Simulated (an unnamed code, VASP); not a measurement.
## Cu2O (Cuprite) in two plane-wave programs

One calculation is typed for both programs; each brings its own data sets. How far apart do they land? The cell is taken from a series of runs on this material, whose earlier steps may have relaxed, scaled, displaced or heated it; both programs get it as it stands.

Calculated with the unnamed code; plane waves, with VASP 6.6.1 beside it; PBE with D3(BJ).

## Step 1: The starting structure

It takes space group Pn-3m (No. 224, cubic). Conventional cell: a = 4.251 Å, b = 4.251 Å, c = 4.251 Å, α = 90.00°, β = 90.00°, γ = 90.00°. Nearest to Cu lie 2 O at 1.84 Å. Nearest to O lie 4 Cu at 1.84 Å. Farther neighbours and most contacts between anions are not listed.

Coordinates:

```cif
data_structure
_symmetry_space_group_name_H-M 'P 1'
_symmetry_Int_Tables_number 1
_cell_length_a 4.2513
_cell_length_b 4.2513
_cell_length_c 4.2513
_cell_angle_alpha 90.000
_cell_angle_beta 90.000
_cell_angle_gamma 90.000
_cell_volume 76.84
loop_
_atom_site_label
_atom_site_type_symbol
_atom_site_fract_x
_atom_site_fract_y
_atom_site_fract_z
_atom_site_occupancy
Cu1 Cu 0.25000 0.25000 0.25000 1
Cu2 Cu 0.25000 0.75000 0.75000 1
Cu3 Cu 0.75000 0.75000 0.25000 1
Cu4 Cu 0.75000 0.25000 0.75000 1
O5 O 0.00000 0.00000 0.00000 1
O6 O 0.50000 0.50000 0.50000 1
```

## Step 2: VASP: zone-centre phonons, PBE with D3(BJ)

Second derivatives magnify differences that forces hide, and they need a tight electronic threshold.

Lines of VASP's logs that name or quote its potential files are left out.

Input file INCAR:

```
SYSTEM = Cu2O
PREC = Accurate
ENCUT = 600
EDIFF = 1E-08
NELM = 120
ISMEAR = 0
SIGMA = 0.01
LREAL = .FALSE.
ALGO = Normal
GGA = PE
IVDW = 12
NBANDS = 34
LASPH = .TRUE.
LORBIT = 11
LWAVE = .FALSE.
LCHARG = .FALSE.
ISIF = 2
IBRION = 6
NFREE = 2
POTIM = 0.015
NSW = 1
GGA_COMPAT = .FALSE.
EFERMI = MIDGAP
KPAR = 2
```

Input file POSCAR:

```
Cu2O
1.0
    4.2513364333      0.0000000000      0.0000000000
    0.0000000000      4.2513364333      0.0000000000
    0.0000000000      0.0000000000      4.2513364333
Cu O
4 2
Direct
    0.2500000000      0.2500000000      0.2500000000
    0.2500000000      0.7500000000      0.7500000000
    0.7500000000      0.7500000000      0.2500000000
    0.7500000000      0.2500000000      0.7500000000
    0.0000000000      0.0000000000      0.0000000000
    0.5000000000      0.5000000000      0.5000000000
```

Input file KPOINTS:

```
Automatic mesh
0
Gamma
8 8 8
0 0 0
```

The projector-augmented-wave data sets are Cu and O (PBE family, release 64).

Launch:

```
mpirun -np 2 vasp_std
```

Numbers of over 12 decimals in the logs are rounded to 6 here.

What it wrote:

```text
[banner, memory and clock lines left out]
running    2 mpi-ranks, on    1 nodes
 distrk:  each k-point on    1 cores,    2 groups
 distr:  one band on    1 cores,    1 groups

 POSCAR found type information on POSCAR CuO
 POSCAR found :  2 types and       6 ions
 LDA part: xc-table for (Slater+PW92), standard interpolation
 POSCAR, INCAR and KPOINTS ok, starting setup
 FFT: planning ... GRIDC
 FFT: planning ... GRID_SOFT
 FFT: planning ... GRID
 WAVECAR not read
 entering main loop
       N       E                     dE             d eps       ncg     rms          rms(c)
DAV:   1     0.559591134390E+03    0.55959E+03   -0.27913E+04  2380   0.290E+03
DAV:   2     0.684211823293E+02   -0.49117E+03   -0.47631E+03  2400   0.504E+02
DAV:   3    -0.264046400565E+02   -0.94826E+02   -0.91306E+02  3242   0.241E+02
DAV:   4    -0.333024323988E+02   -0.68978E+01   -0.67785E+01  3614   0.710E+01
DAV:   5    -0.333868022628E+02   -0.84370E-01   -0.84186E-01  3330   0.100E+01    0.185E+01
DAV:   6    -0.304034813774E+02    0.29833E+01   -0.61683E+01  3264   0.148E+02    0.123E+01
DAV:   7    -0.271756347355E+02    0.32278E+01   -0.14985E+01  3120   0.948E+01    0.326E+00
DAV:   8    -0.272777642490E+02   -0.10213E+00   -0.18593E+00  2938   0.840E+00    0.165E+00
DAV:   9    -0.272534044151E+02    0.24360E-01   -0.98705E-02  3322   0.433E+00    0.631E-01
DAV:  10    -0.272475315806E+02    0.58728E-02   -0.41675E-02  3236   0.324E+00    0.300E-01
DAV:  11    -0.272462780228E+02    0.12536E-02   -0.90687E-03  3956   0.113E+00    0.855E-02
DAV:  12    -0.272461606320E+02    0.11739E-03   -0.11623E-03  3228   0.349E-01    0.226E-02
DAV:  13    -0.272461728739E+02   -0.12242E-04   -0.15530E-04  3222   0.165E-01    0.914E-03
DAV:  14    -0.272461715901E+02    0.12838E-05   -0.11722E-05  3006   0.738E-02    0.254E-03
DAV:  15    -0.272461715181E+02    0.71964E-07   -0.99416E-07  3412   0.175E-02    0.952E-04
DAV:  16    -0.272461715292E+02   -0.11134E-07   -0.13500E-07  3006   0.396E-03    0.182E-04
DAV:  17    -0.272461715550E+02   -0.25723E-07   -0.40606E-09  1370   0.124E-03    0.215E-04
DAV:  18    -0.272461715594E+02   -0.44101E-08   -0.67154E-09  1328   0.156E-03
   1 F= -.29109287E+02 E0= -.29109287E+02  d E =0.000000E+00
[...]
2 F= -.29108169E+02 E0= -.29108169E+02  d E =0.000000E+00
[...]
3 F= -.29108169E+02 E0= -.29108169E+02  d E =0.000000E+00
[...]
4 F= -.29107274E+02 E0= -.29107274E+02  d E =0.000000E+00
 Finite differences progress:
  Degree of freedom:   2/  2
  Displacement:        1/  2
  Total:               3/  4
 bond charge predicted
       N       E                     dE             d eps       ncg     rms          rms(c)
DAV:   1    -0.272359331616E+02    0.82254E-02   -0.28348E+00  7580   0.822E+00    0.238E-01
DAV:   2    -0.272445506152E+02   -0.86175E-02   -0.93160E-02 10126   0.315E+00    0.125E-01
DAV:   3    -0.272443565805E+02    0.19403E-03   -0.34430E-03 10150   0.233E+00    0.120E-01
DAV:   4    -0.272441557770E+02    0.20080E-03   -0.91603E-04 10622   0.990E-01    0.328E-02
DAV:   5    -0.272441569873E+02   -0.12103E-05   -0.23738E-04 11410   0.264E-01    0.158E-02
DAV:   6    -0.272441587252E+02   -0.17379E-05   -0.31362E-05  9410   0.812E-02    0.107E-02
DAV:   7    -0.272441587527E+02   -0.27574E-07   -0.26214E-06  9638   0.231E-02    0.626E-03
DAV:   8    -0.272441585721E+02    0.18066E-06   -0.13641E-06 12642   0.311E-02    0.159E-03
DAV:   9    -0.272441585825E+02   -0.10466E-07   -0.50513E-07 11446   0.109E-02    0.643E-04
DAV:  10    -0.272441585759E+02    0.66102E-08   -0.64927E-08  7888   0.395E-03
   5 F= -.29107274E+02 E0= -.29107274E+02  d E =0.000000E+00
 Finite differences progress:
  Degree of freedom:   2/  2
  Displacement:        2/  2
  Total:               4/  4
```

Hardware: 2 MPI ranks of Intel Xeon Platinum 8375C at 2.90GHz (Ice Lake), shared host.

Parts of OUTCAR (step 2):

```text
ion  position               nearest neighbor table
   1  0.250  0.250  0.250-   5 1.84   6 1.84
   2  0.250  0.750  0.750-   5 1.84   6 1.84
   3  0.750  0.750  0.250-   5 1.84   6 1.84
   4  0.750  0.250  0.750-   5 1.84   6 1.84
   5  0.000  0.000  0.000-   1 1.84   2 1.84   3 1.84   4 1.84
   6  0.500  0.500  0.500-   1 1.84   2 1.84   3 1.84   4 1.84

  LATTYP: Found a simple cubic cell.
 ALAT       =     4.2513364333

 Subroutine GETGRP returns: Found 48 space group operations
 (whereof 24 operations were pure point group operations)

The static configuration has the point symmetry T_d .
 The point group associated with its full space group is O_h .

 Found     35 irreducible k-points:

   k-points           NKPTS =     35   k-points in BZ     NKDIM =     35   number of bands    NBANDS=     34

   dimension x,y,z NGX =    36 NGY =   36 NGZ =   36
   dimension x,y,z NGXF=    72 NGYF=   72 NGZF=   72

   ENCUT  =  600.0 eV  44.10 Ry    6.64 a.u.   8.49  8.49  8.49*2*pi/ulx,y,z

   NELECT =      56.0000    total number of electrons

 k-points in reciprocal lattice and weights: Automatic mesh
   0.00000000  0.00000000  0.00000000       0.002
   0.12500000  0.00000000  0.00000000       0.012
   0.25000000  0.00000000  0.00000000       0.012
   0.37500000  0.00000000  0.00000000       0.012
   0.50000000  0.00000000  0.00000000       0.006
   0.12500000  0.12500000  0.00000000       0.023
   0.25000000  0.12500000  0.00000000       0.047
   0.37500000  0.12500000  0.00000000       0.047
   0.50000000  0.12500000  0.00000000       0.023
[...]
0.50000000  0.50000000  0.37500000       0.012
   0.50000000  0.50000000  0.50000000       0.002

 Edisp (eV)   -1.86312

 average (electrostatic) potential at core
       1 -65.9949       2 -65.9949       3 -66.0076       4 -66.0076       5 -71.9437
       6 -71.9434

 E-fermi :   5.1187

 k-point     1 :       0.0000    0.0000    0.0000
  band No.  band energies     occupation
    ...
     24       3.2539      2.00000
     25       3.2565      2.00000
     26       4.8415      2.00000
     27       4.8418      2.00000
     28       4.8428      2.00000
     29       5.3945      0.00000
     30       6.0748      0.00000
     31       6.0754      0.00000
     32      12.8055      0.00000
     33      12.8296      0.00000
    ...

 k-point     2 :       0.1250    0.0000    0.0000
  band No.  band energies     occupation
    ...
     24       3.2365      2.00000
     25       3.2421      2.00000
     26       4.2518      2.00000
     27       4.8025      2.00000
     28       4.8042      2.00000
     29       5.5320      0.00000
     30       6.3286      0.00000
     31       6.7058      0.00000
     32      12.4978      0.00000
     33      12.7270      0.00000
    ...

 k-point     3 :       0.2500    0.0000    0.0000
  band No.  band energies     occupation
    ...
     24       3.2691      2.00000
     25       3.2765      2.00000
     26       3.4701      2.00000
     27       4.6905      2.00000
     28       4.6939      2.00000
     29       5.9243      0.00000
     30       6.9937      0.00000
     31       7.4486      0.00000
     32      11.8561      0.00000
     33      12.2545      0.00000
    ...

  FREE ENERGIE OF THE ION-ELECTRON SYSTEM (eV)
  ---------------------------------------------------
  free  energy   TOTEN  =       -29.1072742770 eV

  energy  without entropy=      -29.1072742770  energy(sigma->0) =      -29.10727428

 Eigenvectors and eigenvalues of the dynamical matrix
 ----------------------------------------------------

   1 f  =   19.526400 THz   122.687988 2PiTHz  651.330584 cm-1    80.754664 meV
             X         Y         Z           dx          dy          dz
      1.062834  1.062834  1.062834     0.130586    0.152771    0.130917
      1.062834  3.188502  3.188502    -0.135276    0.156799    0.134945
      3.188502  3.188502  1.062834     0.130586    0.152771   -0.130917
      3.188502  1.062834  3.188502    -0.135276    0.156799   -0.134945
      0.000000  0.000000  0.000000     0.009354   -0.617483    0.000000
      2.125668  2.125668  2.125668     0.009354   -0.617483   -0.000000

   2 f  =   19.526400 THz   122.687988 2PiTHz  651.330584 cm-1    80.754664 meV
             X         Y         Z           dx          dy          dz
      1.062834  1.062834  1.062834    -0.132946   -0.132946   -0.154803
      1.062834  3.188502  3.188502     0.132946   -0.132946   -0.154803
      3.188502  3.188502  1.062834     0.132946    0.132946   -0.154803
      3.188502  1.062834  3.188502    -0.132946    0.132946   -0.154803
      0.000000  0.000000  0.000000    -0.000000   -0.000000    0.617554
      2.125668  2.125668  2.125668    -0.000000   -0.000000    0.617554

   3 f  =   19.526400 THz   122.687988 2PiTHz  651.330584 cm-1    80.754664 meV
             X         Y         Z           dx          dy          dz
      1.062834  1.062834  1.062834     0.156799    0.135276    0.134945
      1.062834  3.188502  3.188502     0.152771   -0.130586   -0.130917
      3.188502  3.188502  1.062834     0.156799    0.135276   -0.134945
      3.188502  1.062834  3.188502     0.152771   -0.130586    0.130917
      0.000000  0.000000  0.000000    -0.617483   -0.009354   -0.000000
      2.125668  2.125668  2.125668    -0.617483   -0.009354   -0.000000

   4 f  =   15.898980 THz    99.896235 2PiTHz  530.332875 cm-1    65.752867 meV
             X         Y         Z           dx          dy          dz
      1.062834  1.062834  1.062834     0.000000    0.000000    0.000000
      1.062834  3.188502  3.188502    -0.000000    0.000000   -0.000000
      3.188502  3.188502  1.062834     0.000000    0.000000   -0.000000
      3.188502  1.062834  3.188502    -0.000000    0.000000   -0.000000
      0.000000  0.000000  0.000000    -0.063909   -0.066742   -0.701043
      2.125668  2.125668  2.125668     0.063909    0.066742    0.701043

   5 f  =   15.898980 THz    99.896235 2PiTHz  530.332875 cm-1    65.752867 meV
             X         Y         Z           dx          dy          dz
      1.062834  1.062834  1.062834    -0.000000   -0.000000    0.000000
      1.062834  3.188502  3.188502     0.000000   -0.000000   -0.000000
      3.188502  3.188502  1.062834     0.000000   -0.000000    0.000000
      3.188502  1.062834  3.188502     0.000000   -0.000000    0.000000
      0.000000  0.000000  0.000000     0.560942    0.420747   -0.091194
      2.125668  2.125668  2.125668    -0.560942   -0.420747    0.091194

   6 f  =   15.898980 THz    99.896235 2PiTHz  530.332875 cm-1    65.752867 meV
             X         Y         Z           dx          dy          dz
      1.062834  1.062834  1.062834    -0.000000    0.000000    0.000000
      1.062834  3.188502  3.188502    -0.000000    0.000000    0.000000
      3.188502  3.188502  1.062834     0.000000    0.000000   -0.000000
      3.188502  1.062834  3.188502    -0.000000    0.000000   -0.000000
      0.000000  0.000000  0.000000     0.425747   -0.564373    0.014919
      2.125668  2.125668  2.125668    -0.425747    0.564373   -0.014919

   7 f  =   10.865102 THz    68.267447 2PiTHz  362.420777 cm-1    44.934429 meV
             X         Y         Z           dx          dy          dz
      1.062834  1.062834  1.062834     0.288675    0.288675    0.288675
      1.062834  3.188502  3.188502     0.288675   -0.288675   -0.288675
      3.188502  3.188502  1.062834    -0.288675   -0.288675    0.288675
      3.188502  1.062834  3.188502    -0.288675    0.288675   -0.288675
      0.000000  0.000000  0.000000     0.000000   -0.000000    0.000000
      2.125668  2.125668  2.125668     0.000000   -0.000000   -0.000000

   8 f  =    4.192790 THz    26.344077 2PiTHz  139.856424 cm-1    17.339979 meV
             X         Y         Z           dx          dy          dz
      1.062834  1.062834  1.062834     0.237481    0.320636   -0.153381
      1.062834  3.188502  3.188502    -0.233026    0.344251   -0.129767
      3.188502  3.188502  1.062834    -0.396554   -0.313398    0.033761
      3.188502  1.062834  3.188502     0.401009   -0.289784    0.010146
      0.000000  0.000000  0.000000    -0.009050   -0.062674    0.243003
      2.125668  2.125668  2.125668    -0.009050   -0.062674    0.243003

   9 f  =    4.192790 THz    26.344077 2PiTHz  139.856424 cm-1    17.339979 meV
             X         Y         Z           dx          dy          dz
      1.062834  1.062834  1.062834     0.019280   -0.340022   -0.346698
      1.062834  3.188502  3.188502     0.103811    0.312407    0.305731
      3.188502  3.188502  1.062834     0.055929   -0.303373    0.353612
      3.188502  1.062834  3.188502     0.067162    0.349056   -0.298816
      0.000000  0.000000  0.000000    -0.250053   -0.018351   -0.014046
      2.125668  2.125668  2.125668    -0.250053   -0.018351   -0.014046

  10 f  =    4.192790 THz    26.344077 2PiTHz  139.856424 cm-1    17.339979 meV
             X         Y         Z           dx          dy          dz
      1.062834  1.062834  1.062834    -0.402120    0.006868   -0.273394
      1.062834  3.188502  3.188502     0.391653   -0.048614   -0.328875
      3.188502  3.188502  1.062834    -0.241012    0.167976    0.303790
      3.188502  1.062834  3.188502     0.230545    0.112494    0.359271
      0.000000  0.000000  0.000000     0.021264   -0.242478   -0.061747
      2.125668  2.125668  2.125668     0.021264   -0.242478   -0.061747

  11 f  =    2.621766 THz    16.473043 2PiTHz   87.452706 cm-1    10.842749 meV
             X         Y         Z           dx          dy          dz
      1.062834  1.062834  1.062834    -0.103333   -0.290374    0.393707
      1.062834  3.188502  3.188502    -0.103333    0.290374   -0.393707
      3.188502  3.188502  1.062834     0.103333    0.290374    0.393707
      3.188502  1.062834  3.188502     0.103333   -0.290374   -0.393707
      0.000000  0.000000  0.000000     0.000000   -0.000000    0.000000
      2.125668  2.125668  2.125668     0.000000   -0.000000    0.000000

  12 f  =    2.621766 THz    16.473043 2PiTHz   87.452706 cm-1    10.842749 meV
             X         Y         Z           dx          dy          dz
      1.062834  1.062834  1.062834     0.394954   -0.286966   -0.107988
      1.062834  3.188502  3.188502     0.394954    0.286966    0.107988
      3.188502  3.188502  1.062834    -0.394954    0.286966   -0.107988
      3.188502  1.062834  3.188502    -0.394954   -0.286966    0.107988
      0.000000  0.000000  0.000000     0.000000   -0.000000   -0.000000
      2.125668  2.125668  2.125668    -0.000000   -0.000000   -0.000000

  13 f  =    1.924087 THz    12.089393 2PiTHz   64.180621 cm-1     7.957379 meV
             X         Y         Z           dx          dy          dz
      1.062834  1.062834  1.062834    -0.439479    0.212618    0.226861
      1.062834  3.188502  3.188502     0.439479    0.416691    0.022788
      3.188502  3.188502  1.062834     0.189830   -0.416691   -0.226861
      3.188502  1.062834  3.188502    -0.189830   -0.212618   -0.022788
      0.000000  0.000000  0.000000     0.000000   -0.000000    0.000000
      2.125668  2.125668  2.125668     0.000000   -0.000000    0.000000
    [... 42 further lines ...]
      3.188502  1.062834  3.188502     0.263926   -0.388887    0.024726
      0.000000  0.000000  0.000000     0.132287   -0.194682    0.012853
      2.125668  2.125668  2.125668     0.132287   -0.194682    0.012853

 ELASTIC MODULI CONTR FROM IONIC RELAXATION (kBar)
 Direction    XX          YY          ZZ          XY          YZ          ZX
 --------------------------------------------------------------------------------
 XX          -0.0000      0.0000      0.0000     -0.0000      0.0000     -0.0000
 YY           0.0000     -0.0000      0.0000      0.0000     -0.0000     -0.0000
 ZZ           0.0000      0.0000     -0.0000      0.0000      0.0000      0.0000
 XY          -0.0000      0.0000      0.0000   -721.1629      0.0000     -0.0000
 YZ           0.0000     -0.0000      0.0000      0.0000   -721.1629      0.0000
 ZX          -0.0000     -0.0000      0.0000     -0.0000      0.0000   -721.1629
 --------------------------------------------------------------------------------

 total charge
# of ion       s       p       d       tot
------------------------------------------
    1        0.428   0.331   9.227   9.985
    2        0.428   0.331   9.227   9.985
    3        0.428   0.331   9.227   9.985
    4        0.428   0.331   9.227   9.985
    5        1.541   3.491   0.000   5.033
    6        1.541   3.491   0.000   5.033
--------------------------------------------------
tot          4.795   8.305  36.908  50.007

[... 2 further parts left out ...]
```

CONTCAR:

```
Cu2O
   1.00000000000000
     4.2513364332999997    0.0000000000000000    0.0000000000000000
     0.0000000000000000    4.2513364332999997    0.0000000000000000
     0.0000000000000000    0.0000000000000000    4.2513364332999997
  Cu              O
     4     2
Direct
     0.2500000000000000    0.2500000000000000    0.2500000000000000
     0.2500000000000000    0.7500000000000000    0.7500000000000000
     0.7500000000000000    0.7500000000000000    0.2500000000000000
     0.7500000000000000    0.2500000000000000    0.7500000000000000
    -0.0035283022727883    0.0000000000000000    0.0000000000000000
     0.5000000000000000    0.5000000000000000    0.5000000000000000
```

This run has no spin polarisation, so a moment on Cu, if there is one, isn't seen. The last energy, forces, stress and levels in OUTCAR belong to the last displaced cell, not to the cell of POSCAR.

Levels, forces or a CONTCAR printed for this step are those of its last displaced cell, not of the structure at rest.

(Continued in part 2 of 2.)

[Lines on the potential files, build, host, timing and source positions are cut from VASP's logs without a mark.]

[Logs are printed without paths, hosts, clocks, repeated set-up lines and the standing remarks that a program may print on its own settings, such as how far it seeks lower states.]

[Hosts, paths, dates, database ids (printed as entryN), source tags and the programs' standing remarks are cut or masked in the printed files.]

[VASP runs that did not converge can be left out without a line of their own.]
